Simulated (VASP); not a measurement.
# YAu (Pm-3m) in VASP: further runs

The runs below take YAu through single point, with PBEsol.

All numbers are computed with VASP 6.6.1; they aren't measurements. Logs are shortened: lines on timing, memory, paths and dates and some standing lists are left out, and cuts for length are marked.

## 1. The cell of the first run

The structure is cubic, space group Pm-3m (No. 221). Conventional cell: a = 3.411 Å, b = 3.411 Å, c = 3.411 Å, α = 90.00°, β = 90.00°, γ = 90.00°. Within 3.9 Å of Y (site symmetry m-3m) lie 8 Au at 2.95 Å and 6 Y at 3.41 Å. Within 3.9 Å of Au (site symmetry m-3m) lie 8 Y at 2.95 Å and 6 Au at 3.41 Å.

## 2. Single point, PBEsol

INCAR reads:

```
  PREC = Accurate
  ENCUT = 520
  EDIFF = 1E-6
  ISMEAR = 1
  SIGMA = 0.1
  LREAL = F
  LASPH = T
  NELM = 60
  ALGO = Normal
  ISIF = 2
  LWAVE = F
  LCHARG = F
  GGA = PS
  NBANDS = 18
```

KPOINTS reads:

```
Automatic mesh
0
Gamma
  8 8 8
```

POSCAR reads:

```
YAu
1.0
    3.4105326543      0.0000000000      0.0000000000
    0.0000000000      3.4105326543      0.0000000000
    0.0000000000      0.0000000000      3.4105326543
Y Au
1 1
Direct
    0.5000000000      0.5000000000      0.5000000000
    0.0000000000      0.0000000000      0.0000000000
```

Potentials or basis: VASP PAW PBE potentials, release 64 (Y_sv, Au).

The run is started by

```sh
$ cat potpaw_PBE.64/Y_sv/POTCAR potpaw_PBE.64/Au/POTCAR > POTCAR
$ mpirun -np 1 vasp_std > vasp.out
```

OUTCAR:

```text
PREC = Accurate
   ENCUT = 520
   EDIFF = 1E-6
   ISMEAR = 1
   LREAL = F
   LASPH = T
   NELM = 60
   ISIF = 2
   GGA = PS

 ion  position               nearest neighbor table
   1  0.500  0.500  0.500-   2 2.95   2 2.95   2 2.95   2 2.95   2 2.95   2 2.95   2 2.95   2 2.95

   2  0.000  0.000  0.000-   1 2.95   1 2.95   1 2.95   1 2.95   1 2.95   1 2.95   1 2.95   1 2.95

  LATTYP: Found a simple cubic cell.
 ALAT       =     3.4105326543

  Lattice vectors:

 A1 = (   3.4105326543,   0.0000000000,   0.0000000000)
 A2 = (   0.0000000000,   3.4105326543,   0.0000000000)
 A3 = (   0.0000000000,   0.0000000000,   3.4105326543)

Analysis of symmetry for initial positions (statically):
=====================================================================
 Subroutine PRICEL returns:
 Original cell was already a primitive cell.

 Routine SETGRP: Setting up the symmetry group for a
 simple cubic supercell.

 Subroutine GETGRP returns: Found 48 space group operations
 (whereof 48 operations were pure point group operations)
 out of a pool of 48 trial point group operations.

The static configuration has the point symmetry O_h .

Analysis of symmetry for dynamics (positions and initial velocities):
=====================================================================
 Subroutine PRICEL returns:
 Original cell was already a primitive cell.

 Routine SETGRP: Setting up the symmetry group for a
 simple cubic supercell.

 Subroutine GETGRP returns: Found 48 space group operations
 (whereof 48 operations were pure point group operations)
 out of a pool of 48 trial point group operations.

The dynamic configuration has the point symmetry O_h .

 Subroutine INISYM returns: Found 48 space group operations
 (whereof 48 operations are pure point group operations),
 and found     1 'primitive' translations

----------------------------------------------------------------------------------------

                                     Primitive cell

  volume of cell :      39.6704

  direct lattice vectors                    reciprocal lattice vectors
     3.410532654  0.000000000  0.000000000     0.293209332  0.000000000  0.000000000
[... 74 lines left out ...]
   NGX,Y,Z   is equivalent  to a cutoff of  13.65, 13.65, 13.65 a.u.
   NGXF,Y,Z  is equivalent  to a cutoff of  27.30, 27.30, 27.30 a.u.
 SYSTEM =  unknown system
   PREC   = accura    normal or accurate (medium, high low for compatibility)
   ISTART =      0    job   : 0-new  1-cont  2-samecut
   ICHARG =      2    charge: 1-file 2-atom 10-const
   ISPIN  =      1    spin polarized calculation?
   LNONCOLLINEAR =      F non collinear calculations
   LSORBIT =      F    spin-orbit coupling
   LASPH  =      T    aspherical Exc in radial PAW
   ENCUT  =  520.0 eV  38.22 Ry    6.18 a.u.   6.34  6.34  6.34*2*pi/ulx,y,z
   NELM   =     60;   NELMIN=  2; NELMDL= -5     # of ELM steps
   EDIFF  = 0.1E-05   stopping-criterion for ELM
   LREAL  =      F    real-space projection
[... 7 lines left out ...]
   TEBEG  =    0.0;   TEEND  =   0.0 temperature during run
   PSTRESS=    0.0 pullay stress
   NELECT =      22.0000    total number of electrons
   NUPDOWN=      -1.0000    fix difference up-down
   EMIN   =  10.00;   EMAX   =-10.00  energy-range for DOS
   EFERMI =   0.00;   METHOD = LEGACY
   ISMEAR =     1;   SIGMA  =   0.10  broadening in eV -4-tet -1-fermi 0-gaus
   EFERMI_NEDOS =   21; number of points for ismear=-14 and -15
   IALGO  =     38    algorithm
   IMIX   =      4    mixing-type and parameters
     AMIX     =   0.40;   BMIX     =  1.00
     AMIX_MAG =   1.60;   BMIX_MAG =  1.00
  volume/ion in A,a.u.               =      19.84       133.85
  Fermi-wavevector in a.u.,A,eV,Ry     =   1.345014  2.541708 24.613796  1.809063
  Thomas-Fermi vector in A             =   2.472961
   LORBIT       =      0    0 simple, 1 ext, 2 COOP (PROOUT), +10 PAW based schemes
   GGA     = PS    functional components
   LHFCALC =     F    Hartree Fock is set to
   AEXX    =    0.0000 exact exchange contribution
   IVDW    =     0    specifies the selected vdW correction
   LEPSILON=     F    determine dielectric tensor
   LRPA    =     F    only Hartree local field effects (RPA)
 non-spin polarized calculation
 Methfessel and Paxton  Order N= 1 SIGMA  =   0.10
  energy-cutoff  :      520.00
  volume of cell :       39.67
 maximum number of plane-waves:      1080
 NGX is ok and might be reduce to    28
   NGX = 13   NGY = 13   NGZ = 13

 number of electron      21.9999998 magnetization

 Free energy of the ion-electron system (eV)
  ---------------------------------------------------
  ext. energy  EPLUGINS =         0.00000000
  ---------------------------------------------------
  free energy    TOTEN  =       -12.29337391 eV

  energy without entropy =      -12.29556235  energy(sigma->0) =      -12.29410339

 E-fermi :   7.6250     XC(G=0): -11.8689

 val. band max:        7.5576306473   @ k =   0.5000   0.1250   0.0000
 cond. band min:       7.7045679878   @ k =   0.3750   0.1250   0.0000
 fundamental gap:      0.1469373405
 Fermi energy:         7.6250399105

 k-point     1 :       0.0000    0.0000    0.0000
  band No.  band energies     occupation
      1     -35.0741      2.00000
      2     -14.9296      2.00000
      3     -14.9296      2.00000
      4     -14.9296      2.00000
      5      -0.7997      2.00000
      6       1.0057      2.00000
[... 481 lines left out ...]
      5       1.1605      2.00000
      6       1.3355      2.00000
[... 10 lines left out ...]
     17      14.6803      0.00000
     18      17.0088      0.00000

 [... further k-points ...]

------------------------ aborting loop because EDIFF is reached ----------------------------------------

  FORCE on cell =-STRESS in cart. coord.  units (eV):
  Direction    XX          YY          ZZ          XY          YZ          ZX
  --------------------------------------------------------------------------------------
  -------------------------------------------------------------------------------------
  Total        3.5063819      3.5063819      3.5063819      0.0000000      0.0000000      0.0000000
  in kB      141.6130143    141.6130143    141.6130143      0.0000000      0.0000000      0.0000000
  external PRESSURE =     141.6130143 kB  Pullay stress =       0.0000000 kB

 VOLUME and BASIS-vectors are now :
 -----------------------------------------------------------------------------
  energy-cutoff  :      520.00
  volume of cell :       39.67
      direct lattice vectors                 reciprocal lattice vectors
     3.410532654  0.000000000  0.000000000     0.293209332  0.000000000  0.000000000
     0.000000000  3.410532654  0.000000000     0.000000000  0.293209332  0.000000000
     0.000000000  0.000000000  3.410532654     0.000000000  0.000000000  0.293209332

 POSITION                                       TOTAL-FORCE (eV/Angst)
 -----------------------------------------------------------------------------------
      1.70527      1.70527      1.70527         0.000000      0.000000      0.000000
      0.00000      0.00000      0.00000         0.000000      0.000000      0.000000
 -----------------------------------------------------------------------------------
    total drift:                               -0.000000      0.000000      0.000000

  FREE ENERGIE OF THE ION-ELECTRON SYSTEM (eV)
  ---------------------------------------------------
  free  energy   TOTEN  =       -12.2933739110 eV

  energy  without entropy=      -12.2955623467  energy(sigma->0) =      -12.29410339
```

Wall time 40 s (1 thread of Intel Xeon 8259CL, shared host); peak memory 0.19 GiB.

What came out:

```
Free energy            : -12.2934 eV
Pressure               : 14.2 GPa
Band gap on the k mesh : zero (bands 11 and 12 overlap by 3.22 eV)
```

Caveat: the cell stands under pressure; the PAW data sets were made with another functional, which shifts forces and pressure a little; spin-orbit coupling is left out, which moves the levels of the heavy elements.

## 3. Single point, PBEsol

This run uses another cell than the first one, of 20.74 Å³/atom.

INCAR reads:

```
PREC = Accurate
ENCUT = 520
EDIFF = 1E-6
ISMEAR = 1
SIGMA = 0.1
LREAL = False
LASPH = True
NELM = 80
ALGO = Normal
ISIF = 2
LWAVE = False
LCHARG = False
GGA = PS
NBANDS = 18
```

KPOINTS reads:

```
regular mesh
0
Gamma
  8 8 8
```

POSCAR reads:

```
YAu
1.0
    3.4614436325      0.0000000000      0.0000000000
    0.0000000000      3.4614436325      0.0000000000
    0.0000000000      0.0000000000      3.4614436325
Y Au
1 1
Direct
    0.5000000000      0.5000000000      0.5000000000
    0.0000000000      0.0000000000      0.0000000000
```

Potentials or basis: VASP PAW PBE potentials, release 64 (Y_sv, Au).

The run is started by

```sh
$ cat potpaw_PBE.64/Y_sv/POTCAR potpaw_PBE.64/Au/POTCAR > POTCAR
$ mpirun -np 1 vasp_std > vasp.out
```

Wall time 31 s (1 thread of Intel Xeon 8259CL, shared host); peak memory 0.19 GiB.

The run converged. Its results:

| Item | Value |
| --- | --- |
| Free energy | -12.4163 eV |
| Pressure | 7.8 GPa |
| Band gap on the k mesh | zero (bands 11 and 12 overlap by 3.03 eV) |

Levels at points of the mesh, in eV from the Fermi level:
```csv
k point,band 8,band 9,band 10,band 11,band 12,band 13,band 14,band 15
"(0.00, 0.00, 0.00)",-4.90,-4.90,-4.90,0.80,0.80,4.77,4.77,4.77
"(0.50, 0.00, 0.00)",-5.06,-4.71,-3.74,-3.17,-0.34,1.22,1.22,4.10
"(0.50, 0.50, 0.00)",-5.54,-4.09,-3.05,0.13,0.13,1.41,3.99,3.99
"(0.50, 0.50, 0.50)",-4.05,-4.05,-2.23,-2.23,-2.23,-0.04,5.85,5.85
```

Caveat: the cell stands under pressure; the PAW data sets were made with another functional, which shifts forces and pressure a little; spin-orbit coupling is left out, which moves the levels of the heavy elements.

(Part 1 of 2 ends here.)
